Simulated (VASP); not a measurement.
# EuIn (P4/mmm) in VASP: single point with LDA

Aim: the single point of EuIn with LDA.

Everything below comes from runs of VASP 6.6.1. Logs are shortened: lines on timing, memory, paths and dates and some standing lists are left out, and cuts for length are marked.

## (1) The cell of the first run

Symmetry: P4/mmm, No. 123, tetragonal system. Conventional cell: a = 3.795 Å, b = 3.795 Å, c = 4.301 Å, α = 90.00°, β = 90.00°, γ = 90.00°. Within 4.5 Å of Eu (site symmetry 4/mmm) lie 8 In at 3.44 Å and 6 Eu at 3.79 to 4.30 Å. In (site symmetry 4/mmm) has 8 Eu at 3.44 Å and 6 In at 3.79 to 4.30 Å within 4.5 Å.

## (2) Single point, LDA, collinear spin, ferromagnetic start

File INCAR:

```
PREC     = Accurate       # precision mode
ENCUT    = 600            # plane-wave cutoff, eV
EDIFF    = 1E-6           # SCF threshold, eV
ISMEAR   = -1             # smearing method
SIGMA    = 0.1            # smearing width, eV
LREAL    = False          # projectors in reciprocal space
LASPH    = True           # aspherical terms in the spheres
NELM     = 200            # most SCF steps
ALGO     = Normal         # electronic algorithm
ISIF     = 2              # what is computed and relaxed
LWAVE    = False          # write WAVECAR
LCHARG   = False          # write CHGCAR
ISPIN    = 2              # spin polarisation
MAGMOM   = 7 0            # initial moments
LORBIT   = 11             # projections on sites
LMAXMIX  = 6              # l up to which the mixer works
GGA      = CA             # functional
NBANDS   = 26             # bands
GGA_COMPAT= False
```

File KPOINTS:

```
Automatic mesh
0
Gamma
  9 9 8
```

File POSCAR:

```
EuIn
1.0
    3.7945600000      0.0000000000      0.0000000000
    0.0000000000      3.7945600000      0.0000000000
    0.0000000000      0.0000000000      4.3007400000
Eu In
1 1
Direct
    0.0000000000      0.0000000000      0.0000000000
    0.5000000000      0.5000000000      0.5000000000
```

Potentials or basis: VASP PAW PBE potentials, release 64 (Eu, In_d).

Command:

```bash
cat potpaw_PBE.64/Eu/POTCAR potpaw_PBE.64/In_d/POTCAR > POTCAR
mpirun -np 1 vasp_std > vasp.out
```

OUTCAR:

```text
PREC = Accurate
   ENCUT = 600
   EDIFF = 1E-6
   ISMEAR = -1
   LREAL = False
   LASPH = True
   NELM = 200
   ISIF = 2
   ISPIN = 2
   LORBIT = 11
   GGA = CA

 ion  position               nearest neighbor table
   1  0.000  0.000  0.000-   2 3.44   2 3.44   2 3.44   2 3.44   2 3.44   2 3.44   2 3.44   2 3.44

   2  0.500  0.500  0.500-   1 3.44   1 3.44   1 3.44   1 3.44   1 3.44   1 3.44   1 3.44   1 3.44

  LATTYP: Found a simple tetragonal cell.
 ALAT       =     3.7945600000
 C/A-ratio  =     1.1333962304

  Lattice vectors:

 A1 = (   3.7945600000,   0.0000000000,   0.0000000000)
 A2 = (   0.0000000000,   3.7945600000,   0.0000000000)
 A3 = (   0.0000000000,   0.0000000000,   4.3007400000)

Analysis of symmetry for initial positions (statically):
=====================================================================
 Subroutine PRICEL returns:
 Original cell was already a primitive cell.

 Routine SETGRP: Setting up the symmetry group for a
 simple tetragonal supercell.

 Subroutine GETGRP returns: Found 16 space group operations
 (whereof 16 operations were pure point group operations)
 out of a pool of 16 trial point group operations.

The static configuration has the point symmetry D_4h.

Analysis of symmetry for dynamics (positions and initial velocities):
=====================================================================
 Subroutine PRICEL returns:
 Original cell was already a primitive cell.

 Routine SETGRP: Setting up the symmetry group for a
 simple tetragonal supercell.

 Subroutine GETGRP returns: Found 16 space group operations
 (whereof 16 operations were pure point group operations)
 out of a pool of 16 trial point group operations.

The dynamic configuration has the point symmetry D_4h.

Analysis of structural, dynamic, and magnetic symmetry:
=====================================================================
 Subroutine PRICEL returns:
 Original cell was already a primitive cell.

 Routine SETGRP: Setting up the symmetry group for a
 simple tetragonal supercell.

 Subroutine GETGRP returns: Found 16 space group operations
 (whereof 16 operations were pure point group operations)
 out of a pool of 16 trial point group operations.

The overall configuration has the point symmetry D_4h.

 Subroutine INISYM returns: Found 16 space group operations
 (whereof 16 operations are pure point group operations),
 and found     1 'primitive' translations

----------------------------------------------------------------------------------------

                                     Primitive cell

  volume of cell :      61.9250

  direct lattice vectors                    reciprocal lattice vectors
     3.794560000  0.000000000  0.000000000     0.263535166  0.000000000  0.000000000
     0.000000000  3.794560000  0.000000000     0.000000000  0.263535166  0.000000000
     0.000000000  0.000000000  4.300740000     0.000000000  0.000000000  0.232518125

  length of vectors
     3.794560000  3.794560000  4.300740000     0.263535166  0.263535166  0.232518125

  position of ions in fractional coordinates (direct lattice)
     0.000000000  0.000000000  0.000000000
     0.500000000  0.500000000  0.500000000

  ion indices of the primitive-cell ions
   primitive index   ion index
                 1           1
                 2           2

----------------------------------------------------------------------------------------

 KPOINTS: Automatic mesh

Automatic generation of k-mesh.
 Grid dimensions read from file:
 generate k-points for:    9    9    8

 Generating k-lattice:

  Cartesian coordinates                     Fractional coordinates (reciprocal lattice)
     0.029281685  0.000000000  0.000000000     0.111111111  0.000000000  0.000000000
     0.000000000  0.029281685  0.000000000     0.000000000  0.111111111  0.000000000
     0.000000000  0.000000000  0.029064766     0.000000000  0.000000000  0.125000000

  Length of vectors
     0.029281685  0.029281685  0.029064766

  Shift w.r.t. Gamma in fractional coordinates (k-lattice)
     0.000000000  0.000000000  0.000000000

 Subroutine IBZKPT returns following result:
 ===========================================

 Found     75 irreducible k-points:

 Following reciprocal coordinates:
            Coordinates               Weight
  0.000000  0.000000  0.000000      1.000000
  0.111111  0.000000  0.000000      4.000000
  0.222222  0.000000  0.000000      4.000000
  0.333333  0.000000  0.000000      4.000000
  0.444444  0.000000  0.000000      4.000000
  0.111111  0.111111  0.000000      4.000000
[... 16 lines left out ...]
  0.333333  0.111111  0.125000     16.000000
  0.444444  0.111111  0.125000     16.000000
 [... further k-points ...]
   k-points           NKPTS =     75   k-points in BZ     NKDIM =     75   number of bands    NBANDS=     26
   number of dos      NEDOS =    301   number of ions     NIONS =      2
   total plane-waves  NPLWV =  32400
   dimension x,y,z NGX =    30 NGY =   30 NGZ =   36
   dimension x,y,z NGXF=    60 NGYF=   60 NGZF=   72
   ions per type =               1   1
   NGX,Y,Z   is equivalent  to a cutoff of  13.14, 13.14, 13.92 a.u.
   NGXF,Y,Z  is equivalent  to a cutoff of  26.29, 26.29, 27.83 a.u.
 SYSTEM =  unknown system
   PREC   = accura    normal or accurate (medium, high low for compatibility)
   ISTART =      0    job   : 0-new  1-cont  2-samecut
   ICHARG =      2    charge: 1-file 2-atom 10-const
   ISPIN  =      2    spin polarized calculation?
   LNONCOLLINEAR =      F non collinear calculations
   LSORBIT =      F    spin-orbit coupling
   LASPH  =      T    aspherical Exc in radial PAW
   ENCUT  =  600.0 eV  44.10 Ry    6.64 a.u.   7.58  7.58  8.59*2*pi/ulx,y,z
   NELM   =    200;   NELMIN=  2; NELMDL= -5     # of ELM steps
   EDIFF  = 0.1E-05   stopping-criterion for ELM
   LREAL  =      F    real-space projection
   EDIFFG = 0.1E-04   stopping-criterion for IOM
   NSW    =      0    number of steps for IOM
   IBRION =     -1    ionic relax: 0-MD 1-quasi-New 2-CG
   NFREE  =      0    steps in history (QN), initial steepest desc. (CG)
   ISIF   =      2    stress and relaxation
   ISYM   =      2    0-nonsym 1-usesym 2-fastsym
   POTIM  = 0.5000    time-step for ionic-motion
   TEBEG  =    0.0;   TEEND  =   0.0 temperature during run
   PSTRESS=    0.0 pullay stress
   NELECT =      30.0000    total number of electrons
   NUPDOWN=      -1.0000    fix difference up-down
   EMIN   =  10.00;   EMAX   =-10.00  energy-range for DOS
   EFERMI =   0.00;   METHOD = LEGACY
   ISMEAR =    -1;   SIGMA  =   0.10  broadening in eV -4-tet -1-fermi 0-gaus
   EFERMI_NEDOS =   21; number of points for ismear=-14 and -15
   IALGO  =     38    algorithm
   IMIX   =      4    mixing-type and parameters
     AMIX     =   0.40;   BMIX     =  1.00
     AMIX_MAG =   1.60;   BMIX_MAG =  1.00
  volume/ion in A,a.u.               =      30.96       208.95
  Fermi-wavevector in a.u.,A,eV,Ry     =   1.285760  2.429734 22.492862  1.653179
  Thomas-Fermi vector in A             =   2.417875
   LORBIT       =     11    0 simple, 1 ext, 2 COOP (PROOUT), +10 PAW based schemes
   GGA     = CA    functional components
   LHFCALC =     F    Hartree Fock is set to
   AEXX    =    0.0000 exact exchange contribution
   IVDW    =     0    specifies the selected vdW correction
   LEPSILON=     F    determine dielectric tensor
   LRPA    =     F    only Hartree local field effects (RPA)
 spin polarized calculation
  energy-cutoff  :      600.00
  volume of cell :       61.93
 maximum number of plane-waves:      2086
   NGX = 15   NGY = 15   NGZ = 17

 number of electron      30.0000005 magnetization       7.0244827

 Free energy of the ion-electron system (eV)
  ---------------------------------------------------
  ext. energy  EPLUGINS =         0.00000000
  ---------------------------------------------------
  free energy    TOTEN  =       -15.69163948 eV

  energy without entropy =      -15.58791969  energy(sigma->0) =      -15.63977958

 E-fermi :   4.2679     XC(G=0): -10.1103

 val. band max:        4.2553438797   @ k =   0.2222   0.2222   0.3750
 cond. band min:       4.2708214682   @ k =   0.0000   0.0000   0.0000
 fundamental gap:      0.0154775885
 Fermi energy:         4.2678668901

 spin component 1

 k-point     1 :       0.0000    0.0000    0.0000
  band No.  band energies     occupation
      1     -36.9763      1.00000
      2     -15.8366      1.00000
      3     -15.7366      1.00000
      4     -15.7366      1.00000
      5      -9.8806      1.00000
      6      -9.8326      1.00000
[... 18 lines left out ...]
     25       8.8162      0.00000
     26       9.7186      0.00000

 k-point     2 :       0.1111    0.0000    0.0000
  band No.  band energies     occupation
      1     -36.9744      1.00000
      2     -15.8332      1.00000
      3     -15.7776      1.00000
      4     -15.7335      1.00000
      5      -9.8710      1.00000
      6      -9.8270      1.00000
[... 18 lines left out ...]
     25       9.3753      0.00000
     26      10.5424      0.00000

 k-point     3 :       0.2222    0.0000    0.0000
  band No.  band energies     occupation
      1     -36.9695      1.00000
      2     -15.8796      1.00000
      3     -15.8247      1.00000
      4     -15.7256      1.00000
      5      -9.8546      1.00000
      6      -9.8074      1.00000
[... 572 lines left out ...]
 k-point    23 :       0.3333    0.1111    0.1250
  band No.  band energies     occupation
      1     -36.9616      1.00000
      2     -15.9846      1.00000
      3     -15.8249      1.00000
      4     -15.7536      1.00000
      5      -9.8299      1.00000
      6      -9.8213      1.00000
[... 18 lines left out ...]
     25      10.7829      0.00000
     26      12.0715      0.00000

 k-point    24 :       0.4444    0.1111    0.1250
  band No.  band energies     occupation
      1     -36.9579      1.00000
      2     -16.0553      1.00000
      3     -15.8176      1.00000
      4     -15.7469      1.00000
      5      -9.8283      1.00000
      6      -9.8263      1.00000
[... 18 lines left out ...]
     25      11.1975      0.00000
     26      11.4002      0.00000

 [... further k-points ...]

 spin component 2

 k-point     1 :       0.0000    0.0000    0.0000
  band No.  band energies     occupation
      1     -34.1934      1.00000
      2     -13.7614      1.00000
      3     -13.6324      1.00000
      4     -13.6324      1.00000
      5      -9.8762      1.00000
      6      -9.8258      1.00000
[... 18 lines left out ...]
     25       9.8509      0.00000
     26      10.1991      0.00000

 k-point     2 :       0.1111    0.0000    0.0000
  band No.  band energies     occupation
      1     -34.1909      1.00000
      2     -13.7577      1.00000
      3     -13.6853      1.00000
      4     -13.6288      1.00000
      5      -9.8664      1.00000
      6      -9.8200      1.00000
[... 18 lines left out ...]
     25      10.2710      0.00000
     26      11.0372      0.00000

 k-point     3 :       0.2222    0.0000    0.0000
  band No.  band energies     occupation
      1     -34.1847      1.00000
      2     -13.8160      1.00000
      3     -13.7484      1.00000
      4     -13.6196      1.00000
      5      -9.8497      1.00000
      6      -9.7974      1.00000
[... 572 lines left out ...]
 k-point    23 :       0.3333    0.1111    0.1250
  band No.  band energies     occupation
      1     -34.1745      1.00000
      2     -13.9477      1.00000
      3     -13.7507      1.00000
      4     -13.6554      1.00000
      5      -9.8249      1.00000
      6      -9.8106      1.00000
[... 18 lines left out ...]
     25      11.4945      0.00000
     26      12.6582      0.00000

 k-point    24 :       0.4444    0.1111    0.1250
  band No.  band energies     occupation
      1     -34.1699      1.00000
      2     -14.0361      1.00000
      3     -13.7419      1.00000
      4     -13.6470      1.00000
      5      -9.8213      1.00000
      6      -9.8168      1.00000
[... 18 lines left out ...]
     25      11.8465      0.00000
     26      12.1328      0.00000

 [... further k-points ...]
[... 5 lines left out ...]
  --------------------------------------------------------------------------------------
  -------------------------------------------------------------------------------------
  Total       -1.5647451     -1.5647451     -2.0466484      0.0000000      0.0000000      0.0000000
  in kB      -40.4844397    -40.4844397    -52.9526601      0.0000000      0.0000000      0.0000000
  external PRESSURE =     -44.6405131 kB  Pullay stress =       0.0000000 kB

 VOLUME and BASIS-vectors are now :
 -----------------------------------------------------------------------------
  energy-cutoff  :      600.00
  volume of cell :       61.93
      direct lattice vectors                 reciprocal lattice vectors
     3.794560000  0.000000000  0.000000000     0.263535166  0.000000000  0.000000000
     0.000000000  3.794560000  0.000000000     0.000000000  0.263535166  0.000000000
     0.000000000  0.000000000  4.300740000     0.000000000  0.000000000  0.232518125

 POSITION                                       TOTAL-FORCE (eV/Angst)
 -----------------------------------------------------------------------------------
      0.00000      0.00000      0.00000         0.000000      0.000000      0.000000
      1.89728      1.89728      2.15037         0.000000      0.000000      0.000000
 -----------------------------------------------------------------------------------
    total drift:                                0.000000      0.000000      0.000000

  FREE ENERGIE OF THE ION-ELECTRON SYSTEM (eV)
  ---------------------------------------------------
  free  energy   TOTEN  =       -15.6916394781 eV

  energy  without entropy=      -15.5879196869  energy(sigma->0) =      -15.63977958

 total charge

# of ion       s       p       d       f       tot
--------------------------------------------------
    1        2.048   5.675   0.342   6.594  14.659
    2        0.955   0.646   9.824   0.000  11.425
--------------------------------------------------
tot          3.004   6.321  10.167   6.594  26.085

 magnetization (x)

# of ion       s       p       d       f       tot
--------------------------------------------------
    1       -0.003  -0.081   0.090   6.576   6.583
    2       -0.013   0.025   0.004   0.000   0.016
--------------------------------------------------
tot         -0.016  -0.056   0.095   6.576   6.599
```

Run time: 12 min. Hardware: 1 thread of Intel Xeon 8259CL, shared host; peak memory 0.36 GiB.

What came out:

```
Free energy                                           : -15.6916 eV
Pressure                                              : -4.5 GPa
Net moment                                            : 7.02 μB per cell
Site moments                                          : Eu +6.58; In +0.02 μB
Valence electrons inside the program's atomic spheres : Eu 14.66; In 11.43
```

Levels at points of the mesh, in eV from the Fermi level:
Spin up:
| k point | band 17 | band 18 | band 19 | band 20 | band 21 | band 22 |
| --- | --- | --- | --- | --- | --- | --- |
| (0.00, 0.00, 0.00) | -0.41 | 0.00 | 0.19 | 1.91 | 3.76 | 3.76 |
| (0.00, 0.00, 0.50) | -0.38 | -0.38 | 0.44 | 1.48 | 1.48 | 3.78 |
Spin down:
| k point | band 7 | band 8 | band 9 | band 10 | band 11 | band 12 | band 13 | band 14 | band 15 | band 16 |
| --- | --- | --- | --- | --- | --- | --- | --- | --- | --- | --- |
| (0.00, 0.00, 0.00) | -14.06 | -14.06 | -14.05 | -7.07 | 0.57 | 0.87 | 1.74 | 3.10 | 3.10 | 3.72 |
| (0.00, 0.00, 0.50) | -14.05 | -14.05 | -14.05 | -5.46 | -3.17 | 1.17 | 1.97 | 1.97 | 3.52 | 3.69 |

Caveat: the cell stands under tension; the PAW data sets were made with another functional, which shifts forces and pressure a little; spin-orbit coupling is left out, which moves the levels of the heavy elements; semilocal functionals describe open f shells poorly, which spoils levels, moments and volumes. The state reached can hang on the start; a lower one may exist.
